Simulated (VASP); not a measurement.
# LiNbO3 (P-1) in VASP: single point with LDA

Aim: the single point of LiNbO3 with LDA.

All numbers are computed with VASP 6.6.1; they aren't measurements. Logs are shortened: lines on timing, memory, paths and dates and some standing lists are left out, and cuts for length are marked.

## Step 1: The cell of the first run

The typed cell holds 10 atoms: a = 5.411 Å, b = 5.390 Å, c = 5.401 Å, α = 56.30°, β = 56.98°, γ = 56.64°.

## Step 2: Single point, LDA (strain +0.0150 x Voigt [0, 0, 0, 0, 0, 1])

File INCAR:

```
SYSTEM = LiNbO3
ALGO = Normal
EDIFF = 1E-7
ENCUT = 520
GGA = CA
ISIF = 2
ISMEAR = 0
LASPH = .True.
LCHARG = .False.
LREAL = .False.
LWAVE = .False.
NBANDS = 45
NELM = 100
PREC = Accurate
SIGMA = 0.05
```

File KPOINTS:

```
k-points
0
Gamma
  6 6 6
  0 0 0
```

File POSCAR:

```
LiNbO3
1.0
    2.5731276355      1.4984061016      4.5184286557
   -2.5509397727      1.4599755960      4.5184286557
   -0.0221878627     -2.9583816974      4.5184286558
Li Nb O
2 2 6
Direct
    0.2500000000      0.2500000000      0.2500000000
    0.7500000000      0.7500000000      0.7500000000
    0.0000000000      0.0000000000      0.0000000000
    0.5000000000      0.5000000000      0.5000000000
    0.1254341576      0.3745658424      0.7500000000
    0.7500000000      0.1254341576      0.3745658424
    0.3745658424      0.7500000000      0.1254341576
    0.8745658424      0.6254341576      0.2500000000
    0.2500000000      0.8745658424      0.6254341576
    0.6254341576      0.2500000000      0.8745658424
```

Potentials or basis: VASP PAW LDA potentials, release 64 (Li_sv, Nb_sv, O).

Command:

```
$ cat potpaw_LDA.64/Li_sv/POTCAR potpaw_LDA.64/Nb_sv/POTCAR potpaw_LDA.64/O/POTCAR > POTCAR
$ mpirun -np 1 vasp_std > vasp.out
```

OUTCAR:

```text
SYSTEM = LiNbO3
   EDIFF = 1E-7
   ENCUT = 520
   GGA = CA
   ISIF = 2
   ISMEAR = 0
   LASPH = .True.
   LREAL = .False.
   NELM = 100
   PREC = Accurate

 ion  position               nearest neighbor table
   1  0.250  0.250  0.250-   9 1.91   8 1.92  10 1.94
   2  0.750  0.750  0.750-   6 1.91   5 1.92   7 1.94
   3  0.000  0.000  0.000-   5 1.96   8 1.96   7 1.97  10 1.97   9 1.98   6 1.98
   4  0.500  0.500  0.500-   7 1.96  10 1.96   9 1.97   6 1.97   5 1.97   8 1.97
   5  0.125  0.375  0.750-   2 1.92   3 1.96   4 1.97
   6  0.750  0.125  0.375-   2 1.91   4 1.97   3 1.98
   7  0.375  0.750  0.125-   2 1.94   4 1.96   3 1.97
   8  0.875  0.625  0.250-   1 1.92   3 1.96   4 1.97
   9  0.250  0.875  0.625-   1 1.91   4 1.97   3 1.98
  10  0.625  0.250  0.875-   1 1.94   4 1.96   3 1.97

  LATTYP: Found a triclinic cell.
 ALAT       =     8.9874502872
 B/A-ratio  =     0.5664367218
 C/A-ratio  =     0.6020975560
 COS(alpha) =     0.0041270434
 COS(beta)  =     0.3321469947
 COS(gamma) =     0.8484126413

  Lattice vectors:

 A1 = (   5.0796916827,  -5.8783328894,  -4.5184286556)
 A2 = (   2.5287519100,  -4.4183572934,   0.0000000001)
 A3 = (  -2.5731276355,  -1.4984061016,  -4.5184286557)

Analysis of symmetry for initial positions (statically):
=====================================================================
 Subroutine PRICEL returns:
 Original cell was already a primitive cell.

 Routine SETGRP: Setting up the symmetry group for a
 triclinic supercell.

 Subroutine GETGRP returns: Found  2 space group operations
 (whereof  2 operations were pure point group operations)
 out of a pool of  2 trial point group operations.

The static configuration has the point symmetry S_2 .

Analysis of symmetry for dynamics (positions and initial velocities):
=====================================================================
 Subroutine PRICEL returns:
 Original cell was already a primitive cell.

 Routine SETGRP: Setting up the symmetry group for a
 triclinic supercell.

 Subroutine GETGRP returns: Found  2 space group operations
 (whereof  2 operations were pure point group operations)
 out of a pool of  2 trial point group operations.

The dynamic configuration has the point symmetry S_2 .

 Subroutine INISYM returns: Found  2 space group operations
 (whereof  2 operations are pure point group operations),
 and found     1 'primitive' translations

----------------------------------------------------------------------------------------

                                     Primitive cell

  volume of cell :     102.7362

  direct lattice vectors                    reciprocal lattice vectors
     2.573127636  1.498406102  4.518428656     0.194323338  0.111216789  0.073771959
    -2.550939773  1.459975596  4.518428656    -0.196013546  0.114144316  0.073771959
    -0.022187863 -2.958381697  4.518428656     0.001690208 -0.225361105  0.073771959

  length of vectors
     5.411321852  5.390270863  5.400806614     0.235739339  0.238521565  0.237134532

  position of ions in fractional coordinates (direct lattice)
     0.250000000  0.250000000  0.250000000
     0.750000000  0.750000000  0.750000000
     0.000000000  0.000000000  0.000000000
     0.500000000  0.500000000  0.500000000
     0.125434158  0.374565842  0.750000000
     0.750000000  0.125434158  0.374565842
     0.374565842  0.750000000  0.125434158
     0.874565842  0.625434158  0.250000000
     0.250000000  0.874565842  0.625434158
     0.625434158  0.250000000  0.874565842

  ion indices of the primitive-cell ions
   primitive index   ion index
                 1           1
                 2           2
                 3           3
                 4           4
                 5           5
                 6           6
                 7           7
                 8           8
                 9           9
                10          10

----------------------------------------------------------------------------------------

 KPOINTS: k-points

Automatic generation of k-mesh.
 Grid dimensions read from file:
 generate k-points for:    6    6    6

 Generating k-lattice:

  Cartesian coordinates                     Fractional coordinates (reciprocal lattice)
     0.032387223  0.018536132  0.012295326     0.166666667  0.000000000 -0.000000000
    -0.032668924  0.019024053  0.012295326    -0.000000000  0.166666667  0.000000000
     0.000281701 -0.037560184  0.012295326     0.000000000  0.000000000  0.166666667

  Length of vectors
     0.039289890  0.039753594  0.039522422

  Shift w.r.t. Gamma in fractional coordinates (k-lattice)
     0.000000000  0.000000000  0.000000000

 Subroutine IBZKPT returns following result:
 ===========================================

 Found    112 irreducible k-points:

 Following reciprocal coordinates:
            Coordinates               Weight
  0.000000  0.000000  0.000000      1.000000
  0.166667  0.000000 -0.000000      2.000000
  0.333333  0.000000 -0.000000      2.000000
  0.500000  0.000000 -0.000000      1.000000
 -0.000000  0.166667 -0.000000      2.000000
  0.166667  0.166667 -0.000000      2.000000
[... 16 lines left out ...]
  0.333333 -0.000000  0.166667      2.000000
  0.500000 -0.000000  0.166667      2.000000
 [... further k-points ...]
   k-points           NKPTS =    112   k-points in BZ     NKDIM =    112   number of bands    NBANDS=     45
   number of dos      NEDOS =    301   number of ions     NIONS =     10
   total plane-waves  NPLWV =  64000
   dimension x,y,z NGX =    40 NGY =   40 NGZ =   40
   dimension x,y,z NGXF=    80 NGYF=   80 NGZF=   80
   ions per type =               2   2   6
   NGX,Y,Z   is equivalent  to a cutoff of  12.29, 12.34, 12.31 a.u.
   NGXF,Y,Z  is equivalent  to a cutoff of  24.58, 24.67, 24.63 a.u.
 SYSTEM =  LiNbO3
   PREC   = accura    normal or accurate (medium, high low for compatibility)
   ISTART =      0    job   : 0-new  1-cont  2-samecut
   ICHARG =      2    charge: 1-file 2-atom 10-const
   ISPIN  =      1    spin polarized calculation?
   LNONCOLLINEAR =      F non collinear calculations
   LSORBIT =      F    spin-orbit coupling
   LASPH  =      T    aspherical Exc in radial PAW
   ENCUT  =  520.0 eV  38.22 Ry    6.18 a.u.  10.06 10.02 10.04*2*pi/ulx,y,z
   NELM   =    100;   NELMIN=  2; NELMDL= -5     # of ELM steps
   EDIFF  = 0.1E-06   stopping-criterion for ELM
   LREAL  =      F    real-space projection
   EDIFFG = 0.1E-05   stopping-criterion for IOM
   NSW    =      0    number of steps for IOM
   IBRION =     -1    ionic relax: 0-MD 1-quasi-New 2-CG
   NFREE  =      0    steps in history (QN), initial steepest desc. (CG)
   ISIF   =      2    stress and relaxation
   ISYM   =      2    0-nonsym 1-usesym 2-fastsym
   POTIM  = 0.5000    time-step for ionic-motion
   TEBEG  =    0.0;   TEEND  =   0.0 temperature during run
   PSTRESS=    0.0 pullay stress
   NELECT =      68.0000    total number of electrons
   NUPDOWN=      -1.0000    fix difference up-down
   EMIN   =  10.00;   EMAX   =-10.00  energy-range for DOS
   EFERMI =   0.00;   METHOD = LEGACY
   ISMEAR =     0;   SIGMA  =   0.05  broadening in eV -4-tet -1-fermi 0-gaus
   EFERMI_NEDOS =   21; number of points for ismear=-14 and -15
   IALGO  =     38    algorithm
   IMIX   =      4    mixing-type and parameters
     AMIX     =   0.40;   BMIX     =  1.00
     AMIX_MAG =   1.60;   BMIX_MAG =  1.00
  volume/ion in A,a.u.               =      10.27        69.33
  Fermi-wavevector in a.u.,A,eV,Ry     =   1.426713  2.696097 27.694805  2.035511
  Thomas-Fermi vector in A             =   2.546961
   LORBIT       =      0    0 simple, 1 ext, 2 COOP (PROOUT), +10 PAW based schemes
   GGA     = CA    functional components
   LHFCALC =     F    Hartree Fock is set to
   AEXX    =    0.0000 exact exchange contribution
   IVDW    =     0    specifies the selected vdW correction
   LEPSILON=     F    determine dielectric tensor
   LRPA    =     F    only Hartree local field effects (RPA)
 non-spin polarized calculation
 Gauss-broadening in eV      SIGMA  =   0.05
  energy-cutoff  :      520.00
  volume of cell :      102.74
 maximum number of plane-waves:      2797
   NGX = 21   NGY = 19   NGZ = 21

 number of electron      67.9999982 magnetization

 Free energy of the ion-electron system (eV)
  ---------------------------------------------------
  ext. energy  EPLUGINS =         0.00000000
  ---------------------------------------------------
  free energy    TOTEN  =       -87.34469470 eV

  energy without entropy =      -87.34469470  energy(sigma->0) =      -87.34469470

 E-fermi :   3.9958     XC(G=0): -11.5069

 val. band max:        3.7764122500   @ k =  -0.0000  -0.1667   0.1667
 cond. band min:       6.3670694681   @ k =   0.5000   0.0000   0.5000
 fundamental gap:      2.5906572181
 Fermi energy:         3.9957812580

 k-point     1 :       0.0000    0.0000    0.0000
  band No.  band energies     occupation
      1     -50.1725      2.00000
      2     -50.1531      2.00000
      3     -37.7695      2.00000
      4     -37.7666      2.00000
      5     -26.6722      2.00000
      6     -26.6506      2.00000
[... 37 lines left out ...]
     44      14.6981      0.00000
     45      15.0185      0.00000

 k-point     2 :       0.1667    0.0000   -0.0000
  band No.  band energies     occupation
      1     -50.1712      2.00000
      2     -50.1544      2.00000
      3     -37.7693      2.00000
      4     -37.7668      2.00000
      5     -26.6592      2.00000
      6     -26.6382      2.00000
[... 37 lines left out ...]
     44      14.5395      0.00000
     45      14.6496      0.00000

 k-point     3 :       0.3333    0.0000   -0.0000
  band No.  band energies     occupation
      1     -50.1676      2.00000
      2     -50.1579      2.00000
      3     -37.7689      2.00000
      4     -37.7673      2.00000
      5     -26.6234      2.00000
      6     -26.6039      2.00000
[... 997 lines left out ...]
     44      13.5929      0.00000
     45      14.4165      0.00000

 k-point    24 :       0.5000   -0.0000    0.1667
  band No.  band energies     occupation
      1     -50.1642      2.00000
      2     -50.1613      2.00000
      3     -37.7684      2.00000
      4     -37.7679      2.00000
      5     -26.6316      2.00000
      6     -26.6117      2.00000
[... 37 lines left out ...]
     44      13.5159      0.00000
     45      14.0488      0.00000

 [... further k-points ...]

------------------------ aborting loop because EDIFF is reached ----------------------------------------

  FORCE on cell =-STRESS in cart. coord.  units (eV):
  Direction    XX          YY          ZZ          XY          YZ          ZX
  --------------------------------------------------------------------------------------
  -------------------------------------------------------------------------------------
  Total        0.1296692      0.1246694      0.0795165     -1.2130968     -0.0023677      0.3696675
  in kB        2.0222005      1.9442273      1.2400651    -18.9183270     -0.0369239      5.7649898
  external PRESSURE =       1.7354976 kB  Pullay stress =       0.0000000 kB

 VOLUME and BASIS-vectors are now :
 -----------------------------------------------------------------------------
  energy-cutoff  :      520.00
  volume of cell :      102.74
      direct lattice vectors                 reciprocal lattice vectors
     2.573127636  1.498406102  4.518428656     0.194323338  0.111216789  0.073771959
    -2.550939773  1.459975596  4.518428656    -0.196013546  0.114144316  0.073771959
    -0.022187863 -2.958381697  4.518428656     0.001690208 -0.225361105  0.073771959

 POSITION                                       TOTAL-FORCE (eV/Angst)
 -----------------------------------------------------------------------------------
      0.00000      0.00000      3.38882        -0.001574      0.036745      0.000000
      0.00000      0.00000     10.16646         0.001574     -0.036745     -0.000000
      0.00000      0.00000      0.00000         0.000000      0.000000      0.000000
      0.00000      0.00000      6.77764         0.000000      0.000000      0.000000
     -0.64938     -1.48398      5.64804        -0.005493      0.081896      0.056303
      1.60156      0.19883      5.64804         0.013414      0.054022     -0.025670
     -0.95218      1.28515      5.64804        -0.013629      0.063025     -0.030719
      0.64938      1.48398      7.90725         0.005493     -0.081896     -0.056303
     -1.60156     -0.19883      7.90725        -0.013414     -0.054022      0.025670
      0.95218     -1.28515      7.90725         0.013629     -0.063025      0.030719
 -----------------------------------------------------------------------------------
    total drift:                                0.000000      0.000000      0.000000

  FREE ENERGIE OF THE ION-ELECTRON SYSTEM (eV)
  ---------------------------------------------------
  free  energy   TOTEN  =       -87.3446947040 eV

  energy  without entropy=      -87.3446947040  energy(sigma->0) =      -87.34469470
```

It took 9.5 min on 1 thread of Intel Xeon Platinum 8259CL at 2.50GHz (Skylake/Cascade Lake), shared host; peak memory 0.48 GiB.

What came out:

```
Free energy            : -87.3447 eV
Largest force          : 0.100 eV/Å
Band gap on the k mesh : 2.59 eV (least direct gap 2.66 eV)
```

Forces on the atoms (eV/Å):
```
Li  -0.002  0.037  0.000
Li   0.002 -0.037  0.000
Nb   0.000  0.000  0.000
Nb   0.000  0.000  0.000
O   -0.005  0.082  0.056
O    0.013  0.054 -0.026
O   -0.014  0.063 -0.031
O    0.005 -0.082 -0.056
O   -0.013 -0.054  0.026
O    0.014 -0.063  0.031
```

Levels at points of the mesh, in eV from the valence-band top:
| k point | band 30 | band 31 | band 32 | band 33 | band 34 | band 35 | band 36 | band 37 | band 38 | band 39 |
| --- | --- | --- | --- | --- | --- | --- | --- | --- | --- | --- |
| (0.00, 0.00, 0.00) | -0.33 | -0.31 | -0.21 | -0.20 | -0.02 | 2.64 | 2.65 | 2.83 | 4.85 | 4.87 |
| (0.50, 0.00, 0.00) | -0.53 | -0.27 | -0.27 | -0.26 | -0.22 | 4.27 | 4.29 | 4.31 | 4.32 | 4.55 |
| (0.00, 0.50, 0.00) | -0.52 | -0.35 | -0.34 | -0.25 | -0.21 | 4.24 | 4.25 | 4.33 | 4.34 | 4.51 |
| (0.50, 0.50, 0.00) | -1.08 | -0.90 | -0.45 | -0.33 | -0.29 | 2.59 | 3.70 | 4.08 | 4.51 | 5.25 |
| (0.00, 0.00, 0.50) | -0.52 | -0.31 | -0.30 | -0.27 | -0.19 | 4.25 | 4.28 | 4.32 | 4.34 | 4.52 |
| (0.50, 0.00, 0.50) | -1.08 | -0.90 | -0.46 | -0.32 | -0.26 | 2.59 | 3.71 | 4.05 | 4.49 | 5.29 |
| (0.00, 0.50, 0.50) | -1.07 | -0.90 | -0.44 | -0.34 | -0.32 | 2.60 | 3.69 | 4.10 | 4.53 | 5.21 |
| (0.50, 0.50, 0.50) | -0.61 | -0.34 | -0.34 | -0.32 | -0.32 | 4.30 | 4.30 | 4.61 | 4.61 | 4.66 |

Caveat: the cell differs from its parent crystal (strain +0.0150 x Voigt [0, 0, 0, 0, 0, 1]); the cutoff is under 1.25 times the usual one of these potentials, so pressure, stress and relaxed cells hold a basis-set (Pulay) error. A k mesh can miss the band edges.
